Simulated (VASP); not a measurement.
# YBPd3 (Pm-3m) in VASP: a series of runs

The runs below take YBPd3 through single point, with PBEsol.

Everything below comes from runs of VASP 6.6.1. Logs are shortened: lines on timing, memory, paths and dates and some standing lists are left out, and cuts for length are marked.

### 1 The cell of the first run

Symmetry: Pm-3m, No. 221, cubic system. Conventional cell: a = 4.237 Å, b = 4.237 Å, c = 4.237 Å, α = 90.00°, β = 90.00°, γ = 90.00°. Y (site symmetry m-3m) has 12 Pd at 3.00 Å and 8 B at 3.67 Å within 3.9 Å. Within 2.8 Å of B (site symmetry m-3m) lie 6 Pd at 2.12 Å. Within 2.8 Å of Pd (site symmetry 4/mmm) lie 2 B at 2.12 Å.

### 2 Single point, PBEsol

INCAR

```
PREC     = Accurate       # precision mode
ENCUT    = 500            # plane-wave cutoff, eV
EDIFF    = 1E-6           # SCF threshold, eV
ISMEAR   = 0              # smearing method
SIGMA    = 0.05           # smearing width, eV
LREAL    = False          # projectors in reciprocal space
LASPH    = True           # aspherical terms in the spheres
NELM     = 120            # most SCF steps
ALGO     = Normal         # electronic algorithm
ISIF     = 2              # what is computed and relaxed
LWAVE    = False          # write WAVECAR
LCHARG   = False          # write CHGCAR
GGA      = PS             # functional
NBANDS   = 30             # bands
GGA_COMPAT= False
```

KPOINTS

```
Automatic mesh
0
Gamma
  10 10 10
```

POSCAR

```
YBPd3
1.0
    4.2374522976      0.0000000000      0.0000000000
    0.0000000000      4.2374522976      0.0000000000
    0.0000000000      0.0000000000      4.2374522976
Y B Pd
1 1 3
Direct
    0.0000000000      0.0000000000      0.0000000000
    0.5000000000      0.5000000000      0.5000000000
    0.0000000000      0.5000000000      0.5000000000
    0.5000000000      0.5000000000      0.0000000000
    0.5000000000      0.0000000000      0.5000000000
```

Potentials or basis: VASP PAW PBE potentials, release 64 (Y_sv, B, Pd).

On the command line:

```bash
$ cat potpaw_PBE.64/Y_sv/POTCAR potpaw_PBE.64/B/POTCAR potpaw_PBE.64/Pd/POTCAR > POTCAR
$ mpirun -np 1 vasp_std > vasp.out
```

OUTCAR:

```text
PREC = Accurate
   ENCUT = 500
   EDIFF = 1E-6
   ISMEAR = 0
   LREAL = False
   LASPH = True
   NELM = 120
   ISIF = 2
   GGA = PS

 ion  position               nearest neighbor table
   1  0.000  0.000  0.000-   3 3.00   4 3.00   5 3.00   3 3.00   5 3.00   3 3.00   4 3.00   3 3.00
                             4 3.00   5 3.00   5 3.00   4 3.00
   2  0.500  0.500  0.500-   3 2.12   4 2.12   5 2.12   4 2.12   5 2.12   3 2.12
   3  0.000  0.500  0.500-   2 2.12   2 2.12   4 3.00   5 3.00   1 3.00   4 3.00   1 3.00   5 3.00
                             1 3.00   1 3.00   4 3.00   5 3.00   4 3.00   5 3.00
   4  0.500  0.500  0.000-   2 2.12   2 2.12   3 3.00   5 3.00   1 3.00   3 3.00   5 3.00   1 3.00
                             5 3.00   5 3.00   1 3.00   3 3.00   3 3.00   1 3.00
   5  0.500  0.000  0.500-   2 2.12   2 2.12   3 3.00   4 3.00   1 3.00   4 3.00   1 3.00   3 3.00
                             4 3.00   4 3.00   1 3.00   3 3.00   1 3.00   3 3.00

  LATTYP: Found a simple cubic cell.
 ALAT       =     4.2374522976

  Lattice vectors:

 A1 = (   4.2374522976,   0.0000000000,   0.0000000000)
 A2 = (   0.0000000000,   4.2374522976,   0.0000000000)
 A3 = (   0.0000000000,   0.0000000000,   4.2374522976)

Analysis of symmetry for initial positions (statically):
=====================================================================
 Subroutine PRICEL returns:
 Original cell was already a primitive cell.

 Routine SETGRP: Setting up the symmetry group for a
 simple cubic supercell.

 Subroutine GETGRP returns: Found 48 space group operations
 (whereof 48 operations were pure point group operations)
 out of a pool of 48 trial point group operations.

The static configuration has the point symmetry O_h .

Analysis of symmetry for dynamics (positions and initial velocities):
=====================================================================
 Subroutine PRICEL returns:
 Original cell was already a primitive cell.

 Routine SETGRP: Setting up the symmetry group for a
 simple cubic supercell.

 Subroutine GETGRP returns: Found 48 space group operations
 (whereof 48 operations were pure point group operations)
 out of a pool of 48 trial point group operations.

The dynamic configuration has the point symmetry O_h .

 Subroutine INISYM returns: Found 48 space group operations
 (whereof 48 operations are pure point group operations),
 and found     1 'primitive' translations

----------------------------------------------------------------------------------------

                                     Primitive cell

  volume of cell :      76.0877

  direct lattice vectors                    reciprocal lattice vectors
     4.237452298  0.000000000  0.000000000     0.235990857  0.000000000  0.000000000
     0.000000000  4.237452298  0.000000000     0.000000000  0.235990857  0.000000000
     0.000000000  0.000000000  4.237452298     0.000000000  0.000000000  0.235990857

  length of vectors
     4.237452298  4.237452298  4.237452298     0.235990857  0.235990857  0.235990857

  position of ions in fractional coordinates (direct lattice)
     0.000000000  0.000000000  0.000000000
     0.500000000  0.500000000  0.500000000
     0.000000000  0.500000000  0.500000000
     0.500000000  0.500000000  0.000000000
     0.500000000  0.000000000  0.500000000

  ion indices of the primitive-cell ions
   primitive index   ion index
                 1           1
                 2           2
                 3           3
                 4           4
                 5           5

----------------------------------------------------------------------------------------

 KPOINTS: Automatic mesh

Automatic generation of k-mesh.
 Grid dimensions read from file:
 generate k-points for:   10   10   10

 Generating k-lattice:

  Cartesian coordinates                     Fractional coordinates (reciprocal lattice)
     0.023599086  0.000000000  0.000000000     0.100000000  0.000000000  0.000000000
     0.000000000  0.023599086  0.000000000     0.000000000  0.100000000  0.000000000
     0.000000000  0.000000000  0.023599086     0.000000000  0.000000000  0.100000000

  Length of vectors
     0.023599086  0.023599086  0.023599086

  Shift w.r.t. Gamma in fractional coordinates (k-lattice)
     0.000000000  0.000000000  0.000000000

 Subroutine IBZKPT returns following result:
 ===========================================

 Found     56 irreducible k-points:

 Following reciprocal coordinates:
            Coordinates               Weight
  0.000000  0.000000  0.000000      1.000000
  0.100000  0.000000  0.000000      6.000000
  0.200000  0.000000  0.000000      6.000000
  0.300000  0.000000  0.000000      6.000000
  0.400000  0.000000  0.000000      6.000000
  0.500000  0.000000  0.000000      3.000000
[... 16 lines left out ...]
  0.200000  0.100000  0.100000     24.000000
  0.300000  0.100000  0.100000     24.000000
 [... further k-points ...]
   k-points           NKPTS =     56   k-points in BZ     NKDIM =     56   number of bands    NBANDS=     30
   number of dos      NEDOS =    301   number of ions     NIONS =      5
   total plane-waves  NPLWV =  32768
   dimension x,y,z NGX =    32 NGY =   32 NGZ =   32
   dimension x,y,z NGXF=    64 NGYF=   64 NGZF=   64
   ions per type =               1   1   3
   NGX,Y,Z   is equivalent  to a cutoff of  12.55, 12.55, 12.55 a.u.
   NGXF,Y,Z  is equivalent  to a cutoff of  25.11, 25.11, 25.11 a.u.
 SYSTEM =  unknown system
   PREC   = accura    normal or accurate (medium, high low for compatibility)
   ISTART =      0    job   : 0-new  1-cont  2-samecut
   ICHARG =      2    charge: 1-file 2-atom 10-const
   ISPIN  =      1    spin polarized calculation?
   LNONCOLLINEAR =      F non collinear calculations
   LSORBIT =      F    spin-orbit coupling
   LASPH  =      T    aspherical Exc in radial PAW
   ENCUT  =  500.0 eV  36.75 Ry    6.06 a.u.   7.73  7.73  7.73*2*pi/ulx,y,z
   NELM   =    120;   NELMIN=  2; NELMDL= -5     # of ELM steps
   EDIFF  = 0.1E-05   stopping-criterion for ELM
   LREAL  =      F    real-space projection
   EDIFFG = 0.1E-04   stopping-criterion for IOM
   NSW    =      0    number of steps for IOM
   IBRION =     -1    ionic relax: 0-MD 1-quasi-New 2-CG
   NFREE  =      0    steps in history (QN), initial steepest desc. (CG)
   ISIF   =      2    stress and relaxation
   ISYM   =      2    0-nonsym 1-usesym 2-fastsym
   POTIM  = 0.5000    time-step for ionic-motion
   TEBEG  =    0.0;   TEEND  =   0.0 temperature during run
   PSTRESS=    0.0 pullay stress
   NELECT =      44.0000    total number of electrons
   NUPDOWN=      -1.0000    fix difference up-down
   EMIN   =  10.00;   EMAX   =-10.00  energy-range for DOS
   EFERMI =   0.00;   METHOD = LEGACY
   ISMEAR =     0;   SIGMA  =   0.05  broadening in eV -4-tet -1-fermi 0-gaus
   EFERMI_NEDOS =   21; number of points for ismear=-14 and -15
   IALGO  =     38    algorithm
   IMIX   =      4    mixing-type and parameters
     AMIX     =   0.40;   BMIX     =  1.00
     AMIX_MAG =   1.60;   BMIX_MAG =  1.00
  volume/ion in A,a.u.               =      15.22       102.69
  Fermi-wavevector in a.u.,A,eV,Ry     =   1.363916  2.577427 25.310461  1.860266
  Thomas-Fermi vector in A             =   2.490277
   LORBIT       =      0    0 simple, 1 ext, 2 COOP (PROOUT), +10 PAW based schemes
   GGA     = PS    functional components
   LHFCALC =     F    Hartree Fock is set to
   AEXX    =    0.0000 exact exchange contribution
   IVDW    =     0    specifies the selected vdW correction
   LEPSILON=     F    determine dielectric tensor
   LRPA    =     F    only Hartree local field effects (RPA)
 non-spin polarized calculation
 Gauss-broadening in eV      SIGMA  =   0.05
  energy-cutoff  :      500.00
  volume of cell :       76.09
 maximum number of plane-waves:      1956
 NGX is ok and might be reduce to    32
   NGX = 15   NGY = 15   NGZ = 15

 number of electron      43.9999989 magnetization

 Free energy of the ion-electron system (eV)
  ---------------------------------------------------
  ext. energy  EPLUGINS =         0.00000000
  ---------------------------------------------------
  free energy    TOTEN  =       -34.92841189 eV

  energy without entropy =      -34.92501717  energy(sigma->0) =      -34.92671453

 E-fermi :   8.4422     XC(G=0): -12.3669

 val. band max:        8.4419541873   @ k =   0.4000   0.2000   0.2000
 cond. band min:       8.4557150682   @ k =   0.5000   0.4000   0.0000
 fundamental gap:      0.0137608809
 Fermi energy:         8.4422035253

 k-point     1 :       0.0000    0.0000    0.0000
  band No.  band energies     occupation
      1     -34.4641      2.00000
      2     -14.4750      2.00000
      3     -14.4750      2.00000
      4     -14.4750      2.00000
      5      -2.1759      2.00000
      6       2.2518      2.00000
[... 22 lines left out ...]
     29      14.3939      0.00000
     30      14.8880      0.00000

 k-point     2 :       0.1000    0.0000    0.0000
  band No.  band energies     occupation
      1     -34.4638      2.00000
      2     -14.4835      2.00000
      3     -14.4757      2.00000
      4     -14.4757      2.00000
      5      -2.1031      2.00000
      6       2.3346      2.00000
[... 22 lines left out ...]
     29      14.3161      0.00000
     30      14.8529      0.00000

 k-point     3 :       0.2000    0.0000    0.0000
  band No.  band energies     occupation
      1     -34.4628      2.00000
      2     -14.5057      2.00000
      3     -14.4773      2.00000
      4     -14.4773      2.00000
      5      -1.8963      2.00000
      6       2.5670      2.00000
[... 682 lines left out ...]
     29      14.1655      0.00000
     30      14.9081      0.00000

 k-point    24 :       0.3000    0.1000    0.1000
  band No.  band energies     occupation
      1     -34.4611      2.00000
      2     -14.5314      2.00000
      3     -14.4880      2.00000
      4     -14.4844      2.00000
      5      -1.4580      2.00000
      6       2.9458      2.00000
[... 22 lines left out ...]
     29      13.9251      0.00000
     30      14.6188      0.00000

 [... further k-points ...]

------------------------ aborting loop because EDIFF is reached ----------------------------------------

  FORCE on cell =-STRESS in cart. coord.  units (eV):
  Direction    XX          YY          ZZ          XY          YZ          ZX
  --------------------------------------------------------------------------------------
  -------------------------------------------------------------------------------------
  Total        1.1956624      1.1956624      1.1956624      0.0000000     -0.0000000     -0.0000000
  in kB       25.1770409     25.1770409     25.1770409      0.0000000     -0.0000000     -0.0000000
  external PRESSURE =      25.1770409 kB  Pullay stress =       0.0000000 kB

 VOLUME and BASIS-vectors are now :
 -----------------------------------------------------------------------------
  energy-cutoff  :      500.00
  volume of cell :       76.09
      direct lattice vectors                 reciprocal lattice vectors
     4.237452298  0.000000000  0.000000000     0.235990857  0.000000000  0.000000000
     0.000000000  4.237452298  0.000000000     0.000000000  0.235990857  0.000000000
     0.000000000  0.000000000  4.237452298     0.000000000  0.000000000  0.235990857

 POSITION                                       TOTAL-FORCE (eV/Angst)
 -----------------------------------------------------------------------------------
      0.00000      0.00000      0.00000         0.000000      0.000000      0.000000
      2.11873      2.11873      2.11873         0.000000      0.000000      0.000000
      0.00000      2.11873      2.11873         0.000000      0.000000      0.000000
      2.11873      2.11873      0.00000         0.000000      0.000000      0.000000
      2.11873      0.00000      2.11873         0.000000      0.000000      0.000000
 -----------------------------------------------------------------------------------
    total drift:                                0.000000     -0.000000     -0.000000

  FREE ENERGIE OF THE ION-ELECTRON SYSTEM (eV)
  ---------------------------------------------------
  free  energy   TOTEN  =       -34.9284118937 eV

  energy  without entropy=      -34.9250171723  energy(sigma->0) =      -34.92671453
```

It took 69 s on 1 thread of Intel Xeon 8259CL, shared host; peak memory 0.27 GiB.

Results:

| Property | Result |
| --- | --- |
| Free energy | -34.9284 eV |
| Pressure | 2.5 GPa |
| Band gap on the k mesh | zero (bands 22 and 23 overlap by 1.93 eV) |

Caveat: the PAW data sets were made with another functional, which shifts forces and pressure a little.

### 3 Single point, PBEsol

This run uses another cell than the first one, of 15.45 Å³/atom.

INCAR

```
SYSTEM = YBPd3
  PREC = Accurate
  ENCUT = 500
  EDIFF = 1E-6
  ISMEAR = 0
  SIGMA = 0.05
  LREAL = .FALSE.
  LASPH = .TRUE.
  NELM = 120
  ALGO = Normal
  ISIF = 2
  LWAVE = .FALSE.
  LCHARG = .FALSE.
  GGA = PS
  NBANDS = 30
  GGA_COMPAT = .FALSE.
```

KPOINTS

```
Automatic mesh
0
G
  10 10 10
  0 0 0
```

POSCAR, as its differences from that of step 2:

```diff
@@ -2,5 +2,5 @@
 1.0
-    4.2374522976      0.0000000000      0.0000000000
-    0.0000000000      4.2374522976      0.0000000000
-    0.0000000000      0.0000000000      4.2374522976
+    4.2588539349      0.0000000000      0.0000000000
+    0.0000000000      4.2588539349      0.0000000000
+    0.0000000000      0.0000000000      4.2588539349
 Y B Pd
```

Potentials or basis: VASP PAW PBE potentials, release 64 (Y_sv, B, Pd).

On the command line:

```bash
$ cat potpaw_PBE.64/Y_sv/POTCAR potpaw_PBE.64/B/POTCAR potpaw_PBE.64/Pd/POTCAR > POTCAR
$ mpirun -np 1 vasp_std > vasp.out
```

It took 69 s on 1 thread of Intel Xeon 8259CL, shared host; peak memory 0.27 GiB.

Results (log left out):

| Property | Result |
| --- | --- |
| Free energy | -34.9376 eV |
| Pressure | 0.0 GPa |
| Band gap on the k mesh | zero (bands 22 and 23 overlap by 1.90 eV) |

Levels at points of the mesh, in eV from the Fermi level:
```csv
k point,band 19,band 20,band 21,band 22,band 23,band 24,band 25,band 26
"(0.00, 0.00, 0.00)",-1.67,-1.67,-1.58,-1.58,-1.58,1.90,1.90,4.22
"(0.50, 0.00, 0.00)",-2.82,-2.45,-1.67,0.32,0.32,1.58,2.62,2.62
"(0.50, 0.50, 0.00)",-2.74,-2.62,-1.67,-0.39,-0.39,1.74,1.74,2.46
"(0.50, 0.50, 0.50)",-1.81,-1.81,0.32,0.32,0.32,0.33,0.33,0.33
```

Caveat: the PAW data sets were made with another functional, which shifts forces and pressure a little.

### 4 Single point, PBEsol

This run uses another cell than the first one, of 15.45 Å³/atom.

INCAR

```
ALGO = Normal
EDIFF = 1E-6
ENCUT = 500
GGA = PS
GGA_COMPAT = F
ISIF = 2
ISMEAR = 0
LASPH = T
LCHARG = T
LELF = T
LREAL = F
LVHAR = T
LWAVE = F
NBANDS = 30
NELM = 120
PREC = Accurate
SIGMA = 0.05
```

KPOINTS

```
k-points
0
Gamma
  10 10 10
```

POSCAR is that of step 3.

On the command line:

```bash
$ cat potpaw_PBE.64/Y_sv/POTCAR potpaw_PBE.64/B/POTCAR potpaw_PBE.64/Pd/POTCAR > POTCAR
$ mpirun -np 1 vasp_std > vasp.out
```

It took 78 s on 1 thread of Intel Xeon 8259CL, shared host; peak memory 0.27 GiB.

Results (log left out):

```
Free energy            : -34.9376 eV
Pressure               : 0.0 GPa
Band gap on the k mesh : zero (bands 22 and 23 overlap by 1.90 eV)
```

Levels at points of the mesh, in eV from the Fermi level:
| k point | band 18 | band 19 | band 20 | band 21 | band 22 | band 23 | band 24 | band 25 | band 26 | band 27 |
| --- | --- | --- | --- | --- | --- | --- | --- | --- | --- | --- |
| (0.00, 0.00, 0.00) | -1.67 | -1.67 | -1.67 | -1.58 | -1.58 | -1.58 | 1.90 | 1.90 | 4.22 | 4.22 |
| (0.50, 0.00, 0.00) | -2.82 | -2.82 | -2.45 | -1.67 | 0.32 | 0.32 | 1.58 | 2.62 | 2.62 | 2.98 |
| (0.50, 0.50, 0.00) | -2.95 | -2.74 | -2.62 | -1.67 | -0.39 | -0.39 | 1.74 | 1.74 | 2.46 | 2.49 |
| (0.50, 0.50, 0.50) | -1.81 | -1.81 | -1.81 | 0.32 | 0.32 | 0.32 | 0.33 | 0.33 | 0.33 | 4.05 |

Caveat: the PAW data sets were made with another functional, which shifts forces and pressure a little.

### 5 Single point, PBEsol

This run uses another cell than the first one, of 15.68 Å³/atom.

INCAR

```
SYSTEM = YBPd3
PREC = Accurate
ENCUT = 500
EDIFF = 1E-6
ISMEAR = 0
SIGMA = 0.05
LREAL = .FALSE.
LASPH = .TRUE.
NELM = 120
ALGO = Normal
ISIF = 2
LWAVE = .FALSE.
LCHARG = .TRUE.
GGA = PS
LELF = .TRUE.
LVHAR = .TRUE.
NBANDS = 30
GGA_COMPAT = .FALSE.
```

KPOINTS

```
Automatic mesh
0
G
  10 10 10
  0 0 0
```

POSCAR, as its differences from that of step 4:

```diff
@@ -2,5 +2,5 @@
 1.0
-    4.2588539349      0.0000000000      0.0000000000
-    0.0000000000      4.2588539349      0.0000000000
-    0.0000000000      0.0000000000      4.2588539349
+    4.2800426117      0.0000000000      0.0000000000
+    0.0000000000      4.2800426117      0.0000000000
+    0.0000000000      0.0000000000      4.2800426117
 Y B Pd
```

On the command line:

```bash
$ cat potpaw_PBE.64/Y_sv/POTCAR potpaw_PBE.64/B/POTCAR potpaw_PBE.64/Pd/POTCAR > POTCAR
$ mpirun -np 1 vasp_std > vasp.out
```

Run time: 73 s. Hardware: 1 thread of Intel Xeon 8259CL, shared host; peak memory 0.27 GiB.

It converged, with:

- Free energy: -34.9294 eV
- Pressure: -2.3 GPa
- Band gap on the k mesh: zero (bands 22 and 23 overlap by 1.86 eV)

Levels at points of the mesh, in eV from the Fermi level:
```
           k point  band 18  band 19  band 20  band 21  band 22  band 23  band 24  band 25  band 26  band 27
(0.00, 0.00, 0.00)    -1.65    -1.65    -1.65    -1.53    -1.53    -1.53     1.87     1.87     4.16     4.16
(0.50, 0.00, 0.00)    -2.77    -2.77    -2.41    -1.64     0.33     0.33     1.57     2.61     2.61     2.96
(0.50, 0.50, 0.00)    -2.90    -2.69    -2.58    -1.63    -0.39    -0.39     1.74     1.74     2.44     2.45
(0.50, 0.50, 0.50)    -1.78    -1.78    -1.78     0.32     0.32     0.32     0.33     0.33     0.33     4.00
```

Caveat: the PAW data sets were made with another functional, which shifts forces and pressure a little.

### 6 Overview

```csv
cell,gap on the mesh (eV),pressure (GPa)
"a = 4.237 Å, 5 atoms",none,2.5
"a = 4.259 Å, 5 atoms",none,0.0
"a = 4.280 Å, 5 atoms",none,-2.3
```

Alike in all rows: task single point; level PBEsol; potentials or basis VASP PAW PBE potentials, release 64 (Y_sv, B, Pd); no spin polarisation; k mesh 10 × 10 × 10; cutoff (eV) 500; smearing gaussian 0.05 eV.

Caveats: the PAW data sets were made with another functional, which shifts forces and pressure a little.

Total energies depend on the potentials used, so only differences within one code and one set of settings carry meaning.
